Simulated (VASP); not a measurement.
## Cu2IBr: density of states with PBE

The system is Cu2IBr.

```
CELL_PARAMETERS angstrom
1.99540 1.18640 6.39090
-1.83260 1.14160 6.34870
0.04260 -2.19550 6.34620
ATOMIC_POSITIONS crystal
Cu 0.74480 0.77210 0.73960
Cu 0.28700 0.23230 0.22320
I 0.99710 0.99710 0.01090
Br 0.50620 0.48180 0.51650
```

The cell comes from a database or a generator and needn't be the stable form of this composition.

| Item | Value |
| --- | --- |
| Program | VASP 6.6.1 |
| Task | density of states |
| Functional | PBE |
| Potentials or basis | VASP PAW PBE potentials, release 64 (Cu, I, Br) |
| Cutoff | 520 eV |
| k mesh | 3 × 3 × 3 |
| Occupations | gaussian, width 0.01 eV |
| Spin | no spin polarisation |
| Dipole correction | no |
| k mesh for the DOS | 5 × 5 × 5 |
| Occupations for the DOS | tetrahedron |
| Further INCAR settings | ALGO = Normal; EDIFF = 1e-07; NBANDS = 26 |

The valence electrons inside the program's atomic spheres are Cu 9.87, 9.86; I 4.31; Br 4.85.

Levels at points of the mesh, in eV from the valence-band top:
```tsv
k point	band 15	band 16	band 17	band 18	band 19	band 20	band 21	band 22
(0.00, 0.00, 0.00)	-1.80	-1.77	-0.11	0.00	0.43	3.01	4.74	5.06
```

States per cell in windows of 1 eV (zero at the valence-band top; states under -8 eV left out):
```tsv
from (eV)	total	Cu2_d	Cu1_d	Br4_p	I3_p	Cu1_p	Cu2_p
-8.0	0.00	0.00	0.00	0.00	0.00	0.00	0.00
-7.0	2.12	0.04	0.04	0.46	0.31	0.02	0.02
-6.0	2.31	0.06	0.06	0.59	0.33	0.04	0.04
-5.0	4.77	0.41	0.41	1.25	0.77	0.06	0.06
-4.0	2.72	0.36	0.40	0.35	0.71	0.03	0.03
-3.0	3.70	1.51	1.76	0.03	0.03	0.00	0.00
-2.0	13.56	6.20	5.61	0.32	0.23	0.03	0.03
-1.0	2.56	0.80	0.81	0.19	0.36	0.02	0.02
0.0	0.22	0.01	0.01	0.01	0.01	0.00	0.00
1.0	0.93	0.02	0.02	0.06	0.06	0.02	0.02
2.0	1.84	0.04	0.04	0.12	0.10	0.07	0.07
3.0	1.01	0.02	0.02	0.06	0.04	0.05	0.05
4.0	1.76	0.03	0.03	0.11	0.08	0.11	0.10
5.0	3.36	0.08	0.08	0.14	0.12	0.25	0.25
6.0	2.99	0.07	0.07	0.20	0.16	0.18	0.19
7.0	2.04	0.04	0.04	0.13	0.16	0.13	0.13
```

Wall time 2.8 min on 1 thread of Intel(R) Xeon(R) 6975P-C (Granite Rapids) (shared host), peak memory 0.42 GiB.

Caveat: the k mesh is coarse (spacing up to 0.65 Å⁻¹), so the values aren't converged. Spin-orbit coupling is left out, which matters for the levels of I.
